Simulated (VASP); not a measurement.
# CdTe: structure and properties in VASP

Aim: relax CdTe, then compute properties on the relaxed cell. The steps: relaxing cell and atoms (r2SCAN), second relaxation, density, ELF and potential (r2SCAN), bands along the symmetry lines (r2SCAN), density of states (r2SCAN), electric field gradients (r2SCAN) and response to an electric field (r2SCAN). The start is a cell from a database of measured crystal structures.

Calculated with VASP 6.6.1; r2SCAN; plane waves and PAW (Cd, Te).

The database entry behind the starting cell differs from later determinations by our own check (an axis about 1.1 % short against later determinations), so it need not match the best structure at ambient conditions.

## Step 1: Starting point

Before any relaxation, the start is as follows. The structure is cubic, space group F-43m (No. 216). Conventional cell: a = 6.410 Å, b = 6.410 Å, c = 6.410 Å, α = 90.00°, β = 90.00°, γ = 90.00°. Cd has 4 Te at 2.78 Å nearest. Nearest to Te lie 4 Cd at 2.78 Å. Farther neighbours and most contacts between anions are not listed.

As a file:

```cif
data_structure
_symmetry_space_group_name_H-M 'F-43m'
_symmetry_Int_Tables_number 216
_cell_length_a 6.4100
_cell_length_b 6.4100
_cell_length_c 6.4100
_cell_angle_alpha 90.000
_cell_angle_beta 90.000
_cell_angle_gamma 90.000
_cell_volume 263.37
loop_
_atom_site_label
_atom_site_type_symbol
_atom_site_symmetry_multiplicity
_atom_site_Wyckoff_symbol
_atom_site_fract_x
_atom_site_fract_y
_atom_site_fract_z
_atom_site_occupancy
Cd1 Cd 4 a 0.00000 0.00000 0.00000 1
Te1 Te 4 d 0.25000 0.25000 0.75000 1
```

## Step 2: Relaxing cell and atoms (r2SCAN)

Properties are meant for the cell that this level of theory prefers, so cell and atoms are relaxed first (ISIF = 3) until forces and stress are small; EDIFFG sets the threshold. r2SCAN adds the kinetic-energy density, costs more than a GGA and is run with LASPH.

The input, INCAR:

```
SYSTEM = CdTe
PREC = Accurate
ENCUT = 400
EDIFF = 1E-06
NELM = 100
ISMEAR = 0
SIGMA = 0.05
LREAL = .FALSE.
ALGO = Normal
METAGGA = R2SCAN
LASPH = .TRUE.
NBANDS = 15
LORBIT = 11
LWAVE = .FALSE.
LCHARG = .FALSE.
KPAR = 2
IBRION = 2
NSW = 60
ISIF = 3
EDIFFG = -0.01
```

The input, POSCAR:

```
CdTe
1.0
    0.0000000000      3.2050000000      3.2050000000
    3.2050000000      0.0000000000      3.2050000000
    3.2050000000      3.2050000000      0.0000000000
Cd Te
1 1
Direct
    0.0000000000      0.0000000000      0.0000000000
    0.2500000000      0.2500000000      0.2500000000
```

The input, KPOINTS:

```
Automatic mesh
0
Gamma
6 6 6
0 0 0
```

Potentials, in the order of the species: Cd and Te (PBE family, release 64).

Launch:

```sh
mpirun -np 2 vasp_std
```

Log:

```text
[banner, memory and clock lines left out]
running    2 mpi-ranks, on    1 nodes
 distrk:  each k-point on    1 cores,    2 groups
 distr:  one band on    1 cores,    1 groups

 POSCAR found type information on POSCAR CdTe
 POSCAR found :  2 types and       2 ions
|                                                                             |
|               ----> ADVICE to this user running VASP <----                  |
|                                                                             |
|     You enforced a specific xc type in the INCAR file but a different       |
|     [... a line on the potential file left out ...]
|     I HOPE YOU KNOW WHAT YOU ARE DOING!                                     |
|                                                                             |

 LDA part: xc-table for (None), standard interpolation
 POSCAR, INCAR and KPOINTS ok, starting setup
 FFT: planning ... GRIDC
 FFT: planning ... GRID_SOFT
 FFT: planning ... GRID
 WAVECAR not read
 entering main loop
       N       E                     dE             d eps       ncg     rms          rms(c)
DAV:   1     0.359775952524E+02    0.35978E+02   -0.74292E+03   520   0.856E+02
DAV:   2    -0.484189037079E+02   -0.84396E+02   -0.81539E+02   578   0.230E+02
DAV:   3    -0.511242117464E+02   -0.27053E+01   -0.27003E+01   578   0.425E+01
DAV:   4    -0.511454148196E+02   -0.21203E-01   -0.21202E-01   690   0.333E+00
DAV:   5    -0.511455456646E+02   -0.13084E-03   -0.13084E-03   620   0.188E-01    0.598E+00
DAV:   6    -0.466081281045E+02    0.45374E+01   -0.29174E+00   487   0.227E+01    0.716E+00
DAV:   7    -0.465807936083E+02    0.27334E-01   -0.12206E-01   522   0.389E+00    0.472E+00
DAV:   8    -0.465887744519E+02   -0.79808E-02   -0.78664E-02   550   0.306E+00    0.965E-01
DAV:   9    -0.465914328888E+02   -0.26584E-02   -0.56559E-03   599   0.614E-01    0.354E-01
DAV:  10    -0.465911397458E+02    0.29314E-03   -0.17882E-03   543   0.474E-01    0.672E-02
DAV:  11    -0.465911349137E+02    0.48321E-05   -0.91009E-05   620   0.124E-01    0.423E-02
DAV:  12    -0.465911404512E+02   -0.55375E-05   -0.31330E-05   564   0.709E-02    0.215E-02
DAV:  13    -0.465911412628E+02   -0.81158E-06   -0.73706E-06   550   0.244E-02
   1 F= -.46591141E+02 E0= -.46591141E+02  d E =-.465911E+02
 curvature:   0.00 expect dE= 0.000E+00 dE for cont linesearch  0.000E+00
 trial: gam= 0.00000 g(F)=  0.156E-44 g(S)=  0.113E+00 ort = 0.000E+00 (trialstep = 0.100E+01)
 search vector abs. value=  0.113E+00
 bond charge predicted
       N       E                     dE             d eps       ncg     rms          rms(c)
DAV:   1    -0.477931815437E+02   -0.12020E+01   -0.25873E+01   536   0.629E+01    0.108E+01
DAV:   2    -0.467525458195E+02    0.10406E+01   -0.23624E+00   494   0.236E+01    0.343E+00
DAV:   3    -0.466521019159E+02    0.10044E+00   -0.21712E-01   515   0.575E+00    0.321E+00
DAV:   4    -0.466230139425E+02    0.29088E-01   -0.43964E-02   543   0.150E+00    0.664E-01
DAV:   5    -0.466226846417E+02    0.32930E-03   -0.19663E-03   565   0.329E-01    0.332E-01
DAV:   6    -0.466226942312E+02   -0.95895E-05   -0.27144E-04   598   0.135E-01    0.205E-01
DAV:   7    -0.466227652522E+02   -0.71021E-04   -0.15046E-04   550   0.109E-01    0.406E-02
DAV:   8    -0.466227785481E+02   -0.13296E-04   -0.28298E-05   593   0.438E-02    0.203E-02
DAV:   9    -0.466227809222E+02   -0.23741E-05   -0.20663E-06   504   0.149E-02    0.565E-03
DAV:  10    -0.466227809832E+02   -0.60984E-07   -0.24912E-07   282   0.344E-03
   2 F= -.46622781E+02 E0= -.46622781E+02  d E =-.316397E-01
 trial-energy change:   -0.031640  1 .order   -0.035049   -0.112620    0.042522
 step:   0.6981(harm=  0.7259)  dis= 0.00000  next Energy=   -46.629293 (dE=-0.382E-01)
 bond charge predicted
       N       E                     dE             d eps       ncg     rms          rms(c)
DAV:   1    -0.467408588211E+02   -0.11808E+00   -0.22891E+00   529   0.177E+01    0.255E+00
DAV:   2    -0.466386557326E+02    0.10220E+00   -0.26241E-01   494   0.742E+00    0.803E-01
DAV:   3    -0.466306953769E+02    0.79604E-02   -0.20559E-02   501   0.157E+00    0.676E-01
DAV:   4    -0.466291522615E+02    0.15431E-02   -0.34217E-03   536   0.400E-01    0.116E-01
DAV:   5    -0.466291191362E+02    0.33125E-04   -0.24058E-04   522   0.166E-01    0.103E-01
DAV:   6    -0.466291498212E+02   -0.30685E-04   -0.92618E-05   557   0.755E-02    0.230E-02
DAV:   7    -0.466291468966E+02    0.29246E-05   -0.95780E-06   543   0.333E-02    0.117E-02
DAV:   8    -0.466291455330E+02    0.13637E-05   -0.19493E-06   543   0.740E-03    0.300E-03
DAV:   9    -0.466291458376E+02   -0.30464E-06   -0.10809E-07   268   0.331E-03
   3 F= -.46629146E+02 E0= -.46629146E+02  d E =-.380046E-01
 curvature:  -0.36 expect dE=-0.561E-08 dE for cont linesearch -0.561E-08
 trial: gam=-0.00037 g(F)=  0.270E-43 g(S)=  0.156E-07 ort = 0.420E-04 (trialstep = 0.940E+00)
 search vector abs. value=  0.100E-09
 reached required accuracy - stopping structural energy minimisation
```

Run time: 36 s. Hardware: 2 MPI ranks of Intel Xeon 6975P-C (Granite Rapids), shared host; peak memory 0.34 GiB; 63 s of CPU time.

The logs omit lines about the potential files and the build; timing stands in the text.

Parts of OUTCAR (step 2):

```text
ion  position               nearest neighbor table
   1  0.000  0.000  0.000-   2 2.78   2 2.78   2 2.78   2 2.78
   2  0.250  0.250  0.250-   1 2.78   1 2.78   1 2.78   1 2.78

  LATTYP: Found a face centered cubic cell.
 ALAT       =     6.4100000000

 Subroutine GETGRP returns: Found 24 space group operations
 (whereof 24 operations were pure point group operations)

The static configuration has the point symmetry T_d .

 Found     16 irreducible k-points:

   k-points           NKPTS =     16   k-points in BZ     NKDIM =     16   number of bands    NBANDS=     15

   dimension x,y,z NGX =    30 NGY =   30 NGZ =   30
   dimension x,y,z NGXF=    60 NGYF=   60 NGZF=   60

   ENCUT  =  400.0 eV  29.40 Ry    5.42 a.u.   7.39  7.39  7.39*2*pi/ulx,y,z

   NELECT =      18.0000    total number of electrons

 k-points in reciprocal lattice and weights: Automatic mesh
   0.00000000  0.00000000  0.00000000       0.005
   0.16666667  0.00000000  0.00000000       0.037
   0.33333333  0.00000000  0.00000000       0.037
   0.50000000  0.00000000  0.00000000       0.019
   0.16666667  0.16666667  0.00000000       0.028
   0.33333333  0.16666667  0.00000000       0.111
   0.50000000  0.16666667  0.00000000       0.111
  -0.33333333  0.16666667  0.00000000       0.111
  -0.16666667  0.16666667  0.00000000       0.056
[...]
-0.33333333  0.33333333  0.16666667       0.111
  -0.33333333  0.50000000  0.16666667       0.056

 average (electrostatic) potential at core
       1 -44.8065       2 -96.5180

 E-fermi :   2.0913

 k-point     1 :       0.0000    0.0000    0.0000
  band No.  band energies     occupation
    ...
      5      -6.3612      2.00000
      6      -6.3612      2.00000
      7       1.8391      2.00000
      8       1.8391      2.00000
      9       1.8391      2.00000
     10       3.0127      0.00000
     11       6.8864      0.00000
     12       6.8865      0.00000
     13       6.8865      0.00000
     14       9.7158      0.00000
    ...

 k-point     2 :       0.1667    0.0000    0.0000
  band No.  band energies     occupation
    ...
      5      -6.3615      2.00000
      6      -6.3615      2.00000
      7       0.1950      2.00000
      8       1.6220      2.00000
      9       1.6220      2.00000
     10       4.0474      0.00000
     11       6.9520      0.00000
     12       7.2194      0.00000
     13       7.2195      0.00000
     14      10.7301      0.00000
    ...

 k-point     3 :       0.3333    0.0000    0.0000
  band No.  band energies     occupation
    ...
      5      -6.3572      2.00000
      6      -6.2518      2.00000
      7      -1.6541      2.00000
      8       1.2530      2.00000
      9       1.2531      2.00000
     10       4.1468      0.00000
     11       7.4838      0.00000
     12       7.4838      0.00000
     13       8.4473      0.00000
     14      10.3427      0.00000
    ...

  Total        0.0004647      0.0004647      0.0004647      0.0000000      0.0000000      0.0000000
  in kB        0.0106245      0.0106245      0.0106245      0.0000000      0.0000000      0.0000000
  external PRESSURE =       0.0106245 kB  Pullay stress =       0.0000000 kB

  energy-cutoff  :      400.00
  volume of cell :       70.08
      direct lattice vectors                 reciprocal lattice vectors
     0.000000000  3.272330403  3.272330403    -0.152796307  0.152796307  0.152796307
     3.272330403 -0.000000000  3.272330403     0.152796307 -0.152796307  0.152796307
     3.272330403  3.272330403 -0.000000000     0.152796307  0.152796307 -0.152796307

 POSITION                                       TOTAL-FORCE (eV/Angst)
 -----------------------------------------------------------------------------------
      0.00000      0.00000     -0.00000         0.000000      0.000000      0.000000
      1.63617      1.63617      1.63617        -0.000000     -0.000000     -0.000000
 -----------------------------------------------------------------------------------
    total drift:                               -0.000007     -0.000007     -0.000007

  FREE ENERGIE OF THE ION-ELECTRON SYSTEM (eV)
  ---------------------------------------------------
  free  energy   TOTEN  =       -46.6291458376 eV

  energy  without entropy=      -46.6291458376  energy(sigma->0) =      -46.62914584

 reached required accuracy - stopping structural energy minimisation

 total charge
# of ion       s       p       d       tot
------------------------------------------
    1        0.445   0.297   9.542  10.285
    2        1.351   2.098   0.019   3.469
--------------------------------------------------
tot          1.796   2.395   9.562  13.753

[... 3 further parts left out ...]
```

CONTCAR:

```
CdTe
   1.00000000000000
     0.0000000000000000    3.2723304032498572    3.2723304032498572
     3.2723304032498572   -0.0000000000000000    3.2723304032498572
     3.2723304032498572    3.2723304032498572   -0.0000000000000000
  Cd              Te
     1     1
Direct
     0.0000000000000000    0.0000000000000000    0.0000000000000000
     0.2500000000000000    0.2500000000000000    0.2500000000000000
```

The gap is read on the k-mesh alone, so it is an upper bound where the band edges lie off the mesh. The PAW data sets were made with PBE, which is usual practice but a small mismatch for other functionals. The run keeps the 24 symmetry operations of its start, so it cannot find a distortion of lower symmetry.

Relaxation path:

```
step  energy less that of the first step (eV)  largest force (eV/Å)  pressure (GPa)  volume (Å³)
   1                                   0.0000                0.0000            3.04        65.84
   2                                  -0.0316                0.0000           -1.05        71.97
   3                                  -0.0380                0.0000            0.00        70.08
```

```
conventional cell, symmetrised  before  after  change
                         a (Å)   6.410  6.545  +2.1 %
                         b (Å)   6.410  6.545  +2.1 %
                         c (Å)   6.410  6.545  +2.1 %
              volume (Å³/atom)   32.92  35.04  +6.4 %
```

The relaxed structure:

```xyz
2
Lattice="0.0000 3.2723 3.2723 3.2723 0.0000 3.2723 3.2723 3.2723 0.0000" Properties=species:S:1:pos:R:3 pbc="T T T"
Cd    0.0000    0.0000    0.0000
Te    1.6362    1.6362    1.6362
```

This step gave:

```
electrons                       : 18
bands                           : 15
irreducible k-points            : 16
symmetry operations             : 24
free energy (TOTEN)             : -46.63 eV
Fermi energy                    : 2.091 eV
pressure                        : 0.001062 GPa
metallic                        : no
valence top at k                : 0, 0, 0
conduction bottom at k          : 0, 0, 0
least direct gap at k           : 0, 0, 0
SCF cycles over all ionic steps : 32
gap on the k-mesh               : 1.174 eV
least direct gap on the k-mesh  : 1.174 eV
```

It ends with forces that vanish by symmetry and a pressure of 0.00 GPa. The volume lies +6.4 % from that of the database's start.

## Step 3: Second relaxation

A relaxation keeps the plane waves of the cell it began with, so it is repeated from the new cell, on a basis made for it.

INCAR is that of step 2.

The input, POSCAR:

```
CdTe
1.0
    0.0000000000      3.2723304032      3.2723304032
    3.2723304032      0.0000000000      3.2723304032
    3.2723304032      3.2723304032      0.0000000000
Cd Te
1 1
Direct
    0.0000000000      0.0000000000      0.0000000000
    0.2500000000      0.2500000000      0.2500000000
```

KPOINTS is that of step 2.

Launch:

```sh
mpirun -np 2 vasp_std
```

Log:

```text
[banner, memory and clock lines left out]
running    2 mpi-ranks, on    1 nodes
 distrk:  each k-point on    1 cores,    2 groups
 distr:  one band on    1 cores,    1 groups

 POSCAR found type information on POSCAR CdTe
 POSCAR found :  2 types and       2 ions
 [... a notice as in an earlier step ...]

 LDA part: xc-table for (None), standard interpolation
 POSCAR, INCAR and KPOINTS ok, starting setup
 FFT: planning ... GRIDC
 FFT: planning ... GRID_SOFT
 FFT: planning ... GRID
 WAVECAR not read
 entering main loop
       N       E                     dE             d eps       ncg     rms          rms(c)
DAV:   1     0.444824649583E+02    0.44482E+02   -0.73993E+03   480   0.861E+02
DAV:   2    -0.479265350564E+02   -0.92409E+02   -0.87259E+02   585   0.233E+02
DAV:   3    -0.511936742651E+02   -0.32671E+01   -0.32632E+01   557   0.462E+01
DAV:   4    -0.512198014492E+02   -0.26127E-01   -0.26126E-01   712   0.374E+00
DAV:   5    -0.512199394036E+02   -0.13795E-03   -0.13795E-03   585   0.195E-01    0.519E+00
DAV:   6    -0.466553977294E+02    0.45645E+01   -0.29658E+00   487   0.222E+01    0.669E+00
DAV:   7    -0.466254478352E+02    0.29950E-01   -0.11474E-01   522   0.373E+00    0.445E+00
DAV:   8    -0.466353020761E+02   -0.98542E-02   -0.83379E-02   550   0.313E+00    0.921E-01
DAV:   9    -0.466386991926E+02   -0.33971E-02   -0.69528E-03   592   0.664E-01    0.359E-01
DAV:  10    -0.466384219318E+02    0.27726E-03   -0.20984E-03   536   0.510E-01    0.651E-02
DAV:  11    -0.466384199921E+02    0.19396E-05   -0.10641E-04   613   0.141E-01    0.440E-02
DAV:  12    -0.466384324194E+02   -0.12427E-04   -0.55767E-05   585   0.949E-02    0.216E-02
DAV:  13    -0.466384293068E+02    0.31126E-05   -0.12454E-05   543   0.438E-02    0.739E-03
DAV:  14    -0.466384294728E+02   -0.16600E-06   -0.31015E-07   317   0.470E-03
   1 F= -.46638429E+02 E0= -.46638429E+02  d E =-.466384E+02
 curvature:   0.00 expect dE= 0.000E+00 dE for cont linesearch  0.000E+00
 trial: gam= 0.00000 g(F)=  0.132E-42 g(S)=  0.123E-04 ort = 0.000E+00 (trialstep = 0.100E+01)
 search vector abs. value=  0.123E-04
 reached required accuracy - stopping structural energy minimisation
```

Run time: 15 s. Hardware: 2 MPI ranks; peak memory 0.33 GiB; 26 s of CPU time.

OUTCAR, selected parts (step 3):

```text
  LATTYP: Found a face centered cubic cell.
 ALAT       =     6.5446608064

The static configuration has the point symmetry T_d .

 Found     16 irreducible k-points:

   ENCUT  =  400.0 eV  29.40 Ry    5.42 a.u.   7.55  7.55  7.55*2*pi/ulx,y,z

   NELECT =      18.0000    total number of electrons

 E-fermi :   2.0914

 k-point     1 :       0.0000    0.0000    0.0000
  band No.  band energies     occupation
    ...
      5      -6.3623      2.00000
      6      -6.3623      2.00000
      7       1.8391      2.00000
      8       1.8391      2.00000
      9       1.8391      2.00000
     10       3.0136      0.00000
     11       6.8871      0.00000
     12       6.8871      0.00000
     13       6.8871      0.00000
     14       9.7157      0.00000
    ...

 k-point     2 :       0.1667    0.0000    0.0000
  band No.  band energies     occupation
    ...
      5      -6.3635      2.00000
      6      -6.3635      2.00000
      7       0.1951      2.00000
      8       1.6219      2.00000
      9       1.6219      2.00000
     10       4.0481      0.00000
     11       6.9523      0.00000
     12       7.2201      0.00000
     13       7.2201      0.00000
     14      10.7302      0.00000
    ...

  Total        0.0130461      0.0130461      0.0130461      0.0000000      0.0000000      0.0000000
  in kB        0.2982563      0.2982563      0.2982563      0.0000000      0.0000000      0.0000000
  external PRESSURE =       0.2982563 kB  Pullay stress =       0.0000000 kB

  energy-cutoff  :      400.00
  volume of cell :       70.08
      direct lattice vectors                 reciprocal lattice vectors
     0.000000000  3.272330403  3.272330403    -0.152796307  0.152796307  0.152796307
     3.272330403  0.000000000  3.272330403     0.152796307 -0.152796307  0.152796307
     3.272330403  3.272330403  0.000000000     0.152796307  0.152796307 -0.152796307

 POSITION                                       TOTAL-FORCE (eV/Angst)
 -----------------------------------------------------------------------------------
      0.00000      0.00000      0.00000        -0.000000     -0.000000     -0.000000
      1.63617      1.63617      1.63617         0.000000      0.000000      0.000000
 -----------------------------------------------------------------------------------
    total drift:                               -0.000007     -0.000007     -0.000007

  FREE ENERGIE OF THE ION-ELECTRON SYSTEM (eV)
  ---------------------------------------------------
  free  energy   TOTEN  =       -46.6384294728 eV

  energy  without entropy=      -46.6384294728  energy(sigma->0) =      -46.63842947

 total charge
# of ion       s       p       d       tot
------------------------------------------
    1        0.445   0.297   9.545  10.287
    2        1.351   2.098   0.019   3.468
--------------------------------------------------
tot          1.796   2.395   9.564  13.756

[... 5 parts as in an earlier step ...]

[... 6 further parts left out ...]
```

Little changed from the start: no atom moved by 0.005 Å and no cell edge by 0.1 %.

This step gave:

```yaml
free_energy_toten: -46.64 eV
pressure: 0.02983 GPa
scf_cycles_over_all_ionic_steps: 14
```

It ends with forces that vanish by symmetry and a pressure of 0.03 GPa. The volume moved by under 0.01 %: the run met its threshold at the first step.

[end of part 1 of 4]

[Lines on the potential files, build, host, timing and source positions are cut from VASP's logs without a mark.]

[Logs are printed without paths, hosts, clocks, repeated set-up lines and the standing remarks that a program may print on its own settings, such as how far it seeks lower states.]

[Hosts, paths, dates, database ids (printed as entryN), source tags and the programs' standing remarks are cut or masked in the printed files.]

[A measured line is paired with the nearest computed mode of its activity, which favours agreement.]

[In band tables of VASP the shares of atoms and orbitals are scaled to a sum of 1 inside the atoms' spheres.]
